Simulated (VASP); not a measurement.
# ZnSe (Stilleite) (F-43m) in VASP: single point with LDA

Aim: the single point of ZnSe (Stilleite) with LDA.

Everything below comes from runs of VASP 6.6.1. Logs are shortened: lines on timing, memory, paths and dates and some standing lists are left out, and cuts for length are marked.

### Step 1. The cell of the first run

Symmetry: F-43m, No. 216, cubic system. The conventional cell has a = 5.724 Å, b = 5.724 Å, c = 5.724 Å, α = 90.00°, β = 90.00°, γ = 90.00°. Zn (site symmetry -43m) has 4 Se at 2.48 Å as nearest neighbours. Around Se (site symmetry -43m) lie 4 Zn at 2.48 Å.

### Step 2. Single point, LDA (hydrostatic strain +1%)

INCAR reads:

```
SYSTEM = ZnSe
PREC = Accurate
ENCUT = 520
EDIFF = 1E-6
ISMEAR = 0
SIGMA = 0.01
LREAL = .FALSE.
LASPH = .TRUE.
NELM = 100
ALGO = Normal
ISIF = 2
LWAVE = .FALSE.
LCHARG = .TRUE.
GGA = CA
LELF = .TRUE.
LVHAR = .TRUE.
NBANDS = 16
LUSENCCL = .FALSE.
```

KPOINTS reads:

```
regular mesh
0
G
  6 6 6
  0 0 0
```

POSCAR reads:

```
ZnSe
1.0
    0.0000000000      2.8621380000      2.8621380000
    2.8621380000      0.0000000000      2.8621380000
    2.8621380000      2.8621380000      0.0000000000
Zn Se
1 1
Direct
    0.0000000000      0.0000000000      0.0000000000
    0.7500000000      0.7500000000      0.7500000000
```

Potentials or basis: VASP PAW LDA potentials, release 64 (Zn, Se).

Launch:

```bash
$ cat potpaw_LDA.64/Zn/POTCAR potpaw_LDA.64/Se/POTCAR > POTCAR
$ mpirun -np 1 vasp_std > vasp.out
```

OUTCAR:

```text
SYSTEM = ZnSe
   PREC = Accurate
   ENCUT = 520
   EDIFF = 1E-6
   ISMEAR = 0
   LREAL = .FALSE.
   LASPH = .TRUE.
   NELM = 100
   ISIF = 2
   GGA = CA

 ion  position               nearest neighbor table
   1  0.000  0.000  0.000-   2 2.48   2 2.48   2 2.48   2 2.48
   2  0.750  0.750  0.750-   1 2.48   1 2.48   1 2.48   1 2.48

  LATTYP: Found a face centered cubic cell.
 ALAT       =     5.7242760000

  Lattice vectors:

 A1 = (   0.0000000000,   2.8621380000,   2.8621380000)
 A2 = (   2.8621380000,   0.0000000000,   2.8621380000)
 A3 = (   2.8621380000,   2.8621380000,   0.0000000000)

Analysis of symmetry for initial positions (statically):
=====================================================================
 Subroutine PRICEL returns:
 Original cell was already a primitive cell.

 Routine SETGRP: Setting up the symmetry group for a
 face centered cubic supercell.

 Subroutine GETGRP returns: Found 24 space group operations
 (whereof 24 operations were pure point group operations)
 out of a pool of 48 trial point group operations.

The static configuration has the point symmetry T_d .

Analysis of symmetry for dynamics (positions and initial velocities):
=====================================================================
 Subroutine PRICEL returns:
 Original cell was already a primitive cell.

 Routine SETGRP: Setting up the symmetry group for a
 face centered cubic supercell.

 Subroutine GETGRP returns: Found 24 space group operations
 (whereof 24 operations were pure point group operations)
 out of a pool of 48 trial point group operations.

The dynamic configuration has the point symmetry T_d .

 Subroutine INISYM returns: Found 24 space group operations
 (whereof 24 operations are pure point group operations),
 and found     1 'primitive' translations

----------------------------------------------------------------------------------------

                                     Primitive cell

  volume of cell :      46.8923

  direct lattice vectors                    reciprocal lattice vectors
     0.000000000  2.862138000  2.862138000    -0.174694581  0.174694581  0.174694581
     2.862138000  0.000000000  2.862138000     0.174694581 -0.174694581  0.174694581
     2.862138000  2.862138000  0.000000000     0.174694581  0.174694581 -0.174694581

  length of vectors
     4.047674377  4.047674377  4.047674377     0.302579891  0.302579891  0.302579891

  position of ions in fractional coordinates (direct lattice)
[... 70 lines left out ...]
   EDIFF  = 0.1E-05   stopping-criterion for ELM
   LREAL  =      F    real-space projection
   EDIFFG = 0.1E-04   stopping-criterion for IOM
   NSW    =      0    number of steps for IOM
   IBRION =     -1    ionic relax: 0-MD 1-quasi-New 2-CG
   NFREE  =      0    steps in history (QN), initial steepest desc. (CG)
   ISIF   =      2    stress and relaxation
   ISYM   =      2    0-nonsym 1-usesym 2-fastsym
   POTIM  = 0.5000    time-step for ionic-motion
   TEBEG  =    0.0;   TEEND  =   0.0 temperature during run
   PSTRESS=    0.0 pullay stress
   NELECT =      18.0000    total number of electrons
   NUPDOWN=      -1.0000    fix difference up-down
   EMIN   =  10.00;   EMAX   =-10.00  energy-range for DOS
   EFERMI =   0.00;   METHOD = LEGACY
   ISMEAR =     0;   SIGMA  =   0.01  broadening in eV -4-tet -1-fermi 0-gaus
   EFERMI_NEDOS =   21; number of points for ismear=-14 and -15
   IALGO  =     38    algorithm
   IMIX   =      4    mixing-type and parameters
     AMIX     =   0.40;   BMIX     =  1.00
     AMIX_MAG =   1.60;   BMIX_MAG =  1.00
  volume/ion in A,a.u.               =      23.45       158.22
  Fermi-wavevector in a.u.,A,eV,Ry     =   1.189776  2.248350 19.259948  1.415566
  Thomas-Fermi vector in A             =   2.325875
   LORBIT       =      0    0 simple, 1 ext, 2 COOP (PROOUT), +10 PAW based schemes
   GGA     = CA    functional components
   LHFCALC =     F    Hartree Fock is set to
   AEXX    =    0.0000 exact exchange contribution
   IVDW    =     0    specifies the selected vdW correction
   LEPSILON=     F    determine dielectric tensor
   LRPA    =     F    only Hartree local field effects (RPA)
 non-spin polarized calculation
 Gauss-broadening in eV      SIGMA  =   0.01
  energy-cutoff  :      520.00
  volume of cell :       46.89
 maximum number of plane-waves:      1283
   NGX = 15   NGY = 15   NGZ = 15

 number of electron      18.0000015 magnetization

 Free energy of the ion-electron system (eV)
  ---------------------------------------------------
  ext. energy  EPLUGINS =         0.00000000
  ---------------------------------------------------
  free energy    TOTEN  =        -7.31094094 eV

  energy without entropy =       -7.31094094  energy(sigma->0) =       -7.31094094

 E-fermi :   1.2965     XC(G=0):  -9.5663

 val. band max:        1.2544214405   @ k =   0.0000   0.0000   0.0000
 cond. band min:       2.2013156959   @ k =   0.0000   0.0000   0.0000
 fundamental gap:      0.9468942554
 Fermi energy:         1.2964500584

 k-point     1 :       0.0000    0.0000    0.0000
  band No.  band energies     occupation
      1     -11.8489      2.00000
      2      -5.3225      2.00000
      3      -5.3225      2.00000
      4      -5.3225      2.00000
      5      -4.9895      2.00000
      6      -4.9895      2.00000
[... 281 lines left out ...]
      3      -5.1289      2.00000
      4      -5.0592      2.00000
      5      -4.9757      2.00000
      6      -4.7358      2.00000
[... 8 lines left out ...]
     15      14.8031      0.00000
     16      15.1165      0.00000

------------------------ aborting loop because EDIFF is reached ----------------------------------------

  FORCE on cell =-STRESS in cart. coord.  units (eV):
  Direction    XX          YY          ZZ          XY          YZ          ZX
  --------------------------------------------------------------------------------------
  -------------------------------------------------------------------------------------
  Total       -1.3639811     -1.3639811     -1.3639811      0.0000000      0.0000000     -0.0000000
  in kB      -46.6033606    -46.6033606    -46.6033606      0.0000000      0.0000000     -0.0000000
  external PRESSURE =     -46.6033606 kB  Pullay stress =       0.0000000 kB

 VOLUME and BASIS-vectors are now :
 -----------------------------------------------------------------------------
  energy-cutoff  :      520.00
  volume of cell :       46.89
      direct lattice vectors                 reciprocal lattice vectors
     0.000000000  2.862138000  2.862138000    -0.174694581  0.174694581  0.174694581
     2.862138000  0.000000000  2.862138000     0.174694581 -0.174694581  0.174694581
     2.862138000  2.862138000  0.000000000     0.174694581  0.174694581 -0.174694581

 POSITION                                       TOTAL-FORCE (eV/Angst)
 -----------------------------------------------------------------------------------
      0.00000      0.00000      0.00000         0.000000      0.000000     -0.000000
      4.29321      4.29321      4.29321        -0.000000     -0.000000      0.000000
 -----------------------------------------------------------------------------------
    total drift:                                0.000001      0.000001      0.000001

  FREE ENERGIE OF THE ION-ELECTRON SYSTEM (eV)
  ---------------------------------------------------
  free  energy   TOTEN  =        -7.3109409352 eV

  energy  without entropy=       -7.3109409352  energy(sigma->0) =       -7.31094094
```

OSZICAR:

```text
N       E                     dE             d eps       ncg     rms          rms(c)
DAV:   1     0.874054607628E+02    0.87405E+02   -0.87597E+03   512   0.129E+03
DAV:   2    -0.180367308740E+01   -0.89209E+02   -0.83937E+02   600   0.256E+02
DAV:   3    -0.756687631125E+01   -0.57632E+01   -0.57390E+01   592   0.628E+01
DAV:   4    -0.761865091230E+01   -0.51775E-01   -0.51767E-01   648   0.649E+00
DAV:   5    -0.761890983267E+01   -0.25892E-03   -0.25892E-03   624   0.407E-01    0.452E+00
DAV:   6    -0.734020918673E+01    0.27870E+00   -0.54865E-01   736   0.238E+01    0.347E+00
DAV:   7    -0.731578401792E+01    0.24425E-01   -0.13773E-01   592   0.352E+00    0.145E+00
DAV:   8    -0.731145233007E+01    0.43317E-02   -0.29941E-03   736   0.657E-01    0.385E-01
DAV:   9    -0.731092826298E+01    0.52407E-03   -0.86259E-04   584   0.236E-01    0.597E-02
DAV:  10    -0.731094461354E+01   -0.16351E-04   -0.84722E-05   640   0.924E-02    0.145E-02
DAV:  11    -0.731094082447E+01    0.37891E-05   -0.97243E-06   728   0.520E-02    0.335E-03
DAV:  12    -0.731094093522E+01   -0.11076E-06   -0.16996E-06   464   0.870E-03
   1 F= -.73109409E+01 E0= -.73109409E+01  d E =-.166976E-11
```

stdout:

```text
[vt-gpu-on-0:05684] opal_ifinit: socket() failed with errno=97
 Offloading initialized ...    1 GPUs detected
 POSCAR found type information on POSCAR ZnSe
 POSCAR found :  2 types and       2 ions
 scaLAPACK will be used selectively (only on CPU)
 LDA part: xc-table for (Slater(with rela. corr.)+CA(PZ))
 , standard interpolation
 POSCAR, INCAR and KPOINTS ok, starting setup
 FFT: planning ... GRIDC
 FFT: planning ... GRID_SOFT
 FFT: planning ... GRID
 WAVECAR not read
 entering main loop
```

It took 22 s on 1 × NVIDIA H100 80GB with 1 thread of Intel Xeon Platinum 8481C at 2.70GHz (Sapphire Rapids), shared host; peak memory 1.1 GiB.

What came out:

| Property | Result |
| --- | --- |
| Free energy | -7.3109 eV |
| Pressure | -4.7 GPa |
| Band gap on the k mesh | 0.95 eV, direct |
